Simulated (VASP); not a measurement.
# BaPdO3 (P1) in VASP: single point with r2SCAN

Aim: the single point of BaPdO3 with r2SCAN.

All numbers are computed with VASP 6.6.1; they aren't measurements. Logs are shortened: lines on timing, memory, paths and dates and some standing lists are left out, and cuts for length are marked.

### Step 1. The cell of the first run

The typed cell holds 5 atoms: a = 4.128 Å, b = 4.128 Å, c = 4.128 Å, α = 90.00°, β = 90.00°, γ = 90.00°.

### Step 2. Single point, r2SCAN

Contents of POSCAR:

```
BaPdO3
1.0
    4.1283000000      0.0000000000      0.0000000000
    0.0000000000      4.1283000000      0.0000000000
    0.0000000000      0.0000000000      4.1283000000
Ba Pd O
1 1 3
Direct
    0.0031000000      0.9924000000      0.0028000000
    0.4970000000      0.5033000000      0.5026000000
    0.9926000000      0.4999000000      0.5057000000
    0.4908000000      0.9947000000      0.4968000000
    0.4953000000      0.5008000000      0.0024000000
```

Contents of INCAR.step1:

```
SYSTEM = BaPdO3
PREC = Accurate ; ENCUT = 660
ISMEAR = -1 ; SIGMA = 0.1
LREAL = .False. ; LASPH = .True.
NELM = 120 ; NBANDS = 27
GGA = PE ; ALGO = Normal
EDIFF = 1E-5 ; LWAVE = .True.
LCHARG = .False. ; GGA_COMPAT = .False.
```

Contents of INCAR.step2:

```
SYSTEM = BaPdO3
PREC = Accurate ; ENCUT = 660
EDIFF = 1E-6 ; ISMEAR = -1
SIGMA = 0.1 ; LREAL = .False.
LASPH = .True. ; NELM = 120
ALGO = Normal ; ISIF = 2
LWAVE = .False. ; LCHARG = .True.
METAGGA = R2SCAN ; LMIXTAU = .True.
LELF = .True. ; LVHAR = .True.
NBANDS = 27 ; ISTART = 1
GGA_COMPAT = .False.
```

Contents of KPOINTS:

```
regular mesh
0
Gamma
  4 4 4
  0 0 0
```

Potentials or basis: VASP PAW PBE potentials, release 64 (Ba_sv, Pd, O).

Launch:

```bash
cat potpaw_PBE.64/Ba_sv/POTCAR potpaw_PBE.64/Pd/POTCAR potpaw_PBE.64/O/POTCAR > POTCAR
cp INCAR.step1 INCAR
mpirun -np 1 vasp_std > vasp.out
cp INCAR.step2 INCAR
mpirun -np 1 vasp_std > vasp.out
```

OUTCAR:

```text
SYSTEM = BaPdO3
   PREC = Accurate
   ENCUT = 660
   EDIFF = 1E-6
   ISMEAR = -1
   LREAL = .False.
   LASPH = .True.
   NELM = 120
   ISIF = 2
   METAGGA = R2SCAN
   ISTART = 1

 ion  position               nearest neighbor table
   1  0.003  0.992  0.003-   4 2.87   5 2.87   3 2.89   4 2.90   3 2.91   5 2.92   5 2.92   3 2.93
                             4 2.94   3 2.95   5 2.97   4 2.97   2 3.53   2 3.54   2 3.56   2 3.56
   2  0.497  0.503  0.503-   4 2.03   3 2.05   5 2.06   5 2.07   3 2.08   4 2.10   1 3.53   1 3.54
                             1 3.56   1 3.56   1 3.59   1 3.59   1 3.62   1 3.62
   3  0.993  0.500  0.506-   2 2.05   2 2.08   1 2.89   1 2.91   1 2.93   1 2.95
   4  0.491  0.995  0.497-   2 2.03   2 2.10   1 2.87   1 2.90   1 2.94   1 2.97
   5  0.495  0.501  0.002-   2 2.06   2 2.07   1 2.87   1 2.92   1 2.92   1 2.97

  LATTYP: Found a simple cubic cell.
 ALAT       =     4.1283000000

  Lattice vectors:

 A1 = (   4.1283000000,   0.0000000000,   0.0000000000)
 A2 = (   0.0000000000,   4.1283000000,   0.0000000000)
 A3 = (   0.0000000000,   0.0000000000,   4.1283000000)

Analysis of symmetry for initial positions (statically):
=====================================================================
 Subroutine PRICEL returns:
 Original cell was already a primitive cell.

 Routine SETGRP: Setting up the symmetry group for a
 simple cubic supercell.

 Subroutine GETGRP returns: Found  1 space group operations
 (whereof  1 operations were pure point group operations)
 out of a pool of 48 trial point group operations.

The static configuration has the point symmetry C_1 .

Analysis of symmetry for dynamics (positions and initial velocities):
=====================================================================
 Subroutine PRICEL returns:
 Original cell was already a primitive cell.

 Routine SETGRP: Setting up the symmetry group for a
 simple cubic supercell.

 Subroutine GETGRP returns: Found  1 space group operations
 (whereof  1 operations were pure point group operations)
 out of a pool of 48 trial point group operations.

The dynamic configuration has the point symmetry C_1 .

 Subroutine INISYM returns: Found  1 space group operations
 (whereof  1 operations are pure point group operations),
 and found     1 'primitive' translations

[... 99 lines left out ...]
   NELM   =    120;   NELMIN=  2; NELMDL=  0     # of ELM steps
   EDIFF  = 0.1E-05   stopping-criterion for ELM
   LREAL  =      F    real-space projection
   EDIFFG = 0.1E-04   stopping-criterion for IOM
   NSW    =      0    number of steps for IOM
   IBRION =     -1    ionic relax: 0-MD 1-quasi-New 2-CG
   NFREE  =      0    steps in history (QN), initial steepest desc. (CG)
   ISIF   =      2    stress and relaxation
   ISYM   =      2    0-nonsym 1-usesym 2-fastsym
   POTIM  = 0.5000    time-step for ionic-motion
   TEBEG  =    0.0;   TEEND  =   0.0 temperature during run
   PSTRESS=    0.0 pullay stress
   NELECT =      38.0000    total number of electrons
   NUPDOWN=      -1.0000    fix difference up-down
   EMIN   =  10.00;   EMAX   =-10.00  energy-range for DOS
   EFERMI =   0.00;   METHOD = LEGACY
   ISMEAR =    -1;   SIGMA  =   0.10  broadening in eV -4-tet -1-fermi 0-gaus
   EFERMI_NEDOS =   21; number of points for ismear=-14 and -15
   IALGO  =     38    algorithm
   IMIX   =      4    mixing-type and parameters
     AMIX     =   0.40;   BMIX     =  1.00
     AMIX_MAG =   1.60;   BMIX_MAG =  1.00
  volume/ion in A,a.u.               =      14.07        94.96
  Fermi-wavevector in a.u.,A,eV,Ry     =   1.333209  2.519399 24.183611  1.777445
  Thomas-Fermi vector in A             =   2.462084
   LORBIT       =      0    0 simple, 1 ext, 2 COOP (PROOUT), +10 PAW based schemes
   METAGGA = R2SCAN    functional components
   LHFCALC =     F    Hartree Fock is set to
   AEXX    =    0.0000 exact exchange contribution
   IVDW    =     0    specifies the selected vdW correction
   LEPSILON=     F    determine dielectric tensor
   LRPA    =     F    only Hartree local field effects (RPA)
 non-spin polarized calculation
  energy-cutoff  :      660.00
  volume of cell :       70.36
 maximum number of plane-waves:      2800
 NGX is ok and might be reduce to    36
   NGX = 17   NGY = 17   NGZ = 17

 number of electron      38.0000001 magnetization

 Free energy of the ion-electron system (eV)
  ---------------------------------------------------
  ext. energy  EPLUGINS =         0.00000000
  ---------------------------------------------------
  free energy    TOTEN  =       -74.76017069 eV

  energy without entropy =      -74.56557950  energy(sigma->0) =      -74.66287510

 E-fermi :   3.1422     XC(G=0): -11.6458

 val. band max:        3.1421647100   @ k =   0.5000   0.5000   0.2500
 cond. band min:       3.1429406613   @ k =   0.2500   0.5000   0.5000
 fundamental gap:      0.0007759513
 Fermi energy:         3.1421966955

 k-point     1 :       0.0000    0.0000    0.0000
  band No.  band energies     occupation
      1     -22.7470      2.00000
      2     -15.1225      2.00000
      3     -14.4719      2.00000
      4     -14.4645      2.00000
      5      -7.4652      2.00000
      6      -7.4640      2.00000
[... 709 lines left out ...]
     26      12.1379      0.00000
     27      13.8289      0.00000

 [... further k-points ...]

------------------------ aborting loop because EDIFF is reached ----------------------------------------

  FORCE on cell =-STRESS in cart. coord.  units (eV):
  Direction    XX          YY          ZZ          XY          YZ          ZX
  --------------------------------------------------------------------------------------
  -------------------------------------------------------------------------------------
  Total       -2.1292776     -2.1353402     -2.1288736     -0.0150414      0.0082506      0.0131761
  in kB      -48.4874251    -48.6254814    -48.4782249     -0.3425185      0.1878818      0.3000429
  external PRESSURE =     -48.5303771 kB  Pullay stress =       0.0000000 kB

 VOLUME and BASIS-vectors are now :
 -----------------------------------------------------------------------------
  energy-cutoff  :      660.00
  volume of cell :       70.36
      direct lattice vectors                 reciprocal lattice vectors
     4.128300000  0.000000000  0.000000000     0.242230458  0.000000000  0.000000000
     0.000000000  4.128300000  0.000000000     0.000000000  0.242230458  0.000000000
     0.000000000  0.000000000  4.128300000     0.000000000  0.000000000  0.242230458

 POSITION                                       TOTAL-FORCE (eV/Angst)
 -----------------------------------------------------------------------------------
      0.01280      4.09692      0.01156        -0.127034      0.140601     -0.010244
      2.05177      2.07777      2.07488        -0.062324     -0.312965     -0.002774
      4.09775      2.06374      2.08768         0.145395     -0.054828     -0.022499
      2.02617      4.10642      2.05094         0.038171      0.289307      0.046621
      2.04475      2.06745      0.00991         0.005792     -0.062115     -0.011103
 -----------------------------------------------------------------------------------
    total drift:                               -0.002193     -0.000177      0.002301

  FREE ENERGIE OF THE ION-ELECTRON SYSTEM (eV)
  ---------------------------------------------------
  free  energy   TOTEN  =       -74.7601706922 eV

  energy  without entropy=      -74.5655794984  energy(sigma->0) =      -74.66287510
```

OSZICAR.step1:

```text
N       E                     dE             d eps       ncg     rms          rms(c)
DAV:   1     0.282787289495E+03    0.28279E+03   -0.23457E+04  1944   0.165E+03
DAV:   2    -0.185624301226E+02   -0.30135E+03   -0.29072E+03  2288   0.331E+02
DAV:   3    -0.368046854888E+02   -0.18242E+02   -0.18048E+02  2455   0.837E+01
DAV:   4    -0.371314013839E+02   -0.32672E+00   -0.32603E+00  2693   0.992E+00
DAV:   5    -0.371352818975E+02   -0.38805E-02   -0.38789E-02  2382   0.889E-01    0.256E+01
DAV:   6    -0.327902882296E+02    0.43450E+01   -0.44958E+01  2271   0.542E+01    0.301E+01
DAV:   7    -0.286267585176E+02    0.41635E+01   -0.12449E+01  2114   0.315E+01    0.651E+00
DAV:   8    -0.286163153505E+02    0.10443E-01   -0.10435E+00  2208   0.719E+00    0.412E+00
DAV:   9    -0.286070866426E+02    0.92287E-02   -0.61115E-02  2250   0.219E+00    0.157E+00
DAV:  10    -0.286060101818E+02    0.10765E-02   -0.21679E-02  2746   0.939E-01    0.112E+00
DAV:  11    -0.286045717944E+02    0.14384E-02   -0.59285E-03  2425   0.634E-01    0.192E-01
DAV:  12    -0.286047111583E+02   -0.13936E-03   -0.16591E-03  2265   0.352E-01    0.655E-02
DAV:  13    -0.286047152863E+02   -0.41280E-05   -0.12284E-04  2484   0.108E-01    0.298E-02
DAV:  14    -0.286047131949E+02    0.20914E-05   -0.12390E-05  1347   0.288E-02
   1 F= -.28604713E+02 E0= -.28511860E+02  d E =-.185706E+00
```

Wall time 7.6 min (1 thread of Intel Xeon 8481C, shared host); peak memory 0.28 GiB.

What came out:

- Free energy: -74.7602 eV
- Pressure: -4.9 GPa
- Largest force: 0.319 eV/Å
- Band gap on the k mesh: zero (bands 19 and 20 overlap by 1.00 eV)

Forces in eV/Å, atoms in the order of the input:
```
Ba  -0.127  0.141 -0.010
Pd  -0.062 -0.313 -0.003
O    0.145 -0.055 -0.022
O    0.038  0.289  0.047
O    0.006 -0.062 -0.011
```

Caveat: the k points lie up to 0.38 Å⁻¹ apart, too coarse for converged energies and pressures of a metal; the PAW data sets were made with another functional, which shifts forces and pressure a little; spin-orbit coupling is left out, which moves the levels of the heavy elements.
